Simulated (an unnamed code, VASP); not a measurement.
# ZnO (zincite) in two plane-wave programs, part 2 of 2

One calculation is typed for both programs; each brings its own data sets. How far apart do they land? The cell is taken from a series of runs on this material, whose earlier steps may have relaxed, scaled, displaced or heated it; both programs get it as it stands.

VASP 6.6.1 and the unnamed code.

So far. Step 2 (VASP: single point, LDA): The run ends at a pressure of -6.19 GPa, with forces up to 0.055 eV/Å.

## 5. The unnamed code: single point, PBE

Level of this step: the unnamed code beside VASP: Kohn-Sham DFT, plane waves, PBE (unnamed code).

With cell and atoms fixed, the geometry can't cause a difference; cores, projectors, grids and the points listed under the comparison can.

The cell is taken from a series of runs on this material, whose earlier steps may have relaxed, scaled, displaced or heated it; both programs get it as it stands.

input.yaml

```yaml
crystal:
  lattice:
    - [3.249308, 0.0, 0.0]
    - [-1.624654, 2.8139832727, 0.0]
    - [0.0, 0.0, 5.205709]
  atoms:
    - { symbol: Zn, position: [0.6666666667, 0.3333333333, 0.0] }
    - { symbol: Zn, position: [0.3333333333, 0.6666666667, 0.5] }
    - { symbol: O, position: [0.3333333333, 0.6666666667, 0.87901] }
    - { symbol: O, position: [0.6666666667, 0.3333333333, 0.37901] }
kpoints:
  mp_grid: { grid: [12, 12, 6] }
scf:
  occupations: { method: fermi_dirac, width: 0.02 }
  n_extra_bands: 8
hamiltonian:
  xc: pbe
  pseudopotentials: { kind: paw, source: dft }
output:
  forces: true
  core_levels:
    shells: { Zn: ["2p"], O: ["1s"] }
    counted_from: conduction_bottom
    add_spin: false
```

Run with:

```console
$ dft run input.yaml --threads 4 --pin off --max-ram 8192MiB --backend cpu --events-out ev --progress --plain --runs-dir out
```

Numbers of over 12 decimals in the logs are rounded to 6 here.

What it wrote:

```text
[...]
Crystal: 4 atoms, lattice volume = 47.598 Å³
Basis set: ecut = 930 eV, 3001 PW (Γ), exchange–correlation on 80×80×120 points (8 copies of the dense FFT grid, shifted against one another)
Bands: 34, of which v1, the nominal top of the filled ones, is band 26 counted from 1 (25 counted from 0)
Symmetry: 12 space group operations
[...]
k-points: 76 of 864 (time reversal used)
[...]
k-point 75: bands = [... 22 lower, 6.3401, 6.3401, 7.7921, 7.7921, 17.0404, 17.0404, 17.0641, 17.0641, ... 4 higher]
[...]
the holes have no spin, as output.core_levels.add_spin types it
  atom         alike  shell      binding/eV   shift/eV difference/eV images/eV   SCF
  Zn 0             2     2p               –     +0.000      1026.290         –    10
  O 2              2     1s               –     +0.000       530.349         –    10
[...]
[key lines of the parts left out:]
SCF converged after 9 iterations
Free energy (F): -16101.894476 eV
Fermi energy:    9.434369 eV
```

It took 40 s on 4 threads of Arm Neoverse V1, shared host; peak memory 0.73 GiB.

## 6. VASP: single point, PBE

The same cell, functional, mesh and smearing now go to VASP, with its own data sets.

INCAR

```
SYSTEM = ZnO
PREC = Accurate
ENCUT = 520
EDIFF = 1E-06
NELM = 120
ISMEAR = -1
SIGMA = 0.02
LREAL = .FALSE.
ALGO = Normal
GGA = PE
NBANDS = 24
LORBIT = 11
LWAVE = .FALSE.
LCHARG = .FALSE.
ISIF = 2
LASPH = .TRUE.
GGA_COMPAT = .FALSE.
EFERMI = MIDGAP
KPAR = 2
```

POSCAR

```
ZnO
1.0
    3.2493080000      0.0000000000      0.0000000000
   -1.6246540000      2.8139832727      0.0000000000
    0.0000000000      0.0000000000      5.2057090000
Zn O
2 2
Direct
    0.6666666666      0.3333333332      0.0000000000
    0.3333333332      0.6666666666      0.5000000000
    0.3333333332      0.6666666666      0.8790100000
    0.6666666666      0.3333333332      0.3790100000
```

KPOINTS

```
Automatic mesh
0
Gamma
12 12 6
0 0 0
```

The projector-augmented-wave data sets are Zn and O (PBE family, release 64).

Run with:

```console
$ mpirun -np 2 vasp_std
```

What it wrote:

```text
[banner, memory and clock lines left out]
running    2 mpi-ranks, on    1 nodes
[...]
LDA part: xc-table for (Slater+PW92), standard interpolation
 POSCAR, INCAR and KPOINTS ok, starting setup
[...]
entering main loop
       N       E                     dE             d eps       ncg     rms          rms(c)
DAV:   1     0.287122395779E+03    0.28712E+03   -0.18584E+04  3664   0.218E+03
DAV:   2     0.721700704309E+01   -0.27991E+03   -0.26633E+03  3992   0.426E+02
DAV:   3    -0.206318709853E+02   -0.27849E+02   -0.27632E+02  4208   0.141E+02
DAV:   4    -0.210616220706E+02   -0.42975E+00   -0.42956E+00  4128   0.186E+01
[...]
DAV:  13    -0.178222515210E+02    0.36412E-05   -0.19117E-05  4872   0.884E-02    0.111E-02
DAV:  14    -0.178222504276E+02    0.10934E-05   -0.83735E-06  4296   0.357E-02    0.415E-03
DAV:  15    -0.178222499074E+02    0.52021E-06   -0.11795E-06  2376   0.111E-02
   1 F= -.17822250E+02 E0= -.17822250E+02  d E =-.102306E-10
```

From OUTCAR (step 6):

```text
  Total        1.6027626      1.6027626      2.1271044      0.0000000      0.0000000      0.0000000
  in kB       53.9495101     53.9495101     71.5990236      0.0000000      0.0000000      0.0000000
  external PRESSURE =      59.8326813 kB  Pullay stress =       0.0000000 kB

 POSITION                                       TOTAL-FORCE (eV/Angst)
 -----------------------------------------------------------------------------------
      1.62465      0.93799      0.00000        -0.000000     -0.000000     -0.074126
     -0.00000      1.87599      2.60285         0.000000      0.000000     -0.074126
     -0.00000      1.87599      4.57587        -0.000000      0.000000      0.074126
      1.62465      0.93799      1.97302         0.000000     -0.000000      0.074126
 -----------------------------------------------------------------------------------
    total drift:                                0.000000      0.000001     -0.000163

  FREE ENERGIE OF THE ION-ELECTRON SYSTEM (eV)
  ---------------------------------------------------
  free  energy   TOTEN  =       -17.8222499074 eV

  energy  without entropy=      -17.8222499074  energy(sigma->0) =      -17.82224991

[... 2 parts as in an earlier step ...]

[... 1 further part left out ...]
[key lines of the parts left out:]
E-fermi :   1.5955
```

The run ends at a pressure of 5.98 GPa, with forces up to 0.074 eV/Å.

## 7. Differences

What differs besides the data sets and the points named for the pairs above, as far as they apply: the data sets hold 52 valence electrons in the unnamed code (on PAW files that the input asks for by source) and 36 in VASP. Total energies have different zeros and are not compared.

Both answers:

```csv
quantity,unnamed code,VASP,difference
gap on the k mesh (eV),0.821,0.790,+0.031
```

Forces (eV/Å; atoms numbered as in POSCAR):

```csv
atom,"unnamed code x, y, z","VASP x, y, z"
Zn1,"0.000, 0.000, -0.070","0.000, 0.000, -0.074"
Zn2,"0.000, 0.000, -0.070","0.000, 0.000, -0.074"
O3,"0.000, 0.000, 0.070","0.000, 0.000, 0.074"
O4,"0.000, 0.000, 0.070","0.000, 0.000, 0.074"
```

The forces differ by 2.6 meV/Å r.m.s., which is 6.1 % of the r.m.s. force of 0.043 eV/Å (both taken over all components). A gap on the mesh is an upper bound, since the band edges may lie between its points.

## 8. Outcome

| Item | Value |
| --- | --- |
| r.m.s. force difference (single point, LDA) | 2.1 meV/Å |
| r.m.s. force difference (single point, PBE) | 2.6 meV/Å |

In words: The r.m.s. force difference is 2.6 meV/Å (single point, PBE), within the 12 meV/Å picked in this series as the mark of a large difference. The data sets hold unlike numbers of valence electrons (52 in the unnamed code and 36 in VASP), so part of the differences may come from the potentials. Such differences can come from data sets, numerical settings and the points named under the comparisons, not from the functional's error against experiment.

[Lines on the potential files, build, host, timing and source positions are cut from VASP's logs without a mark.]

[Logs are printed without paths, hosts, clocks, repeated set-up lines and the standing remarks that a program may print on its own settings, such as how far it seeks lower states.]

[Hosts, paths, dates, database ids (printed as entryN), source tags and the programs' standing remarks are cut or masked in the printed files.]

[VASP runs that did not converge can be left out without a line of their own.]
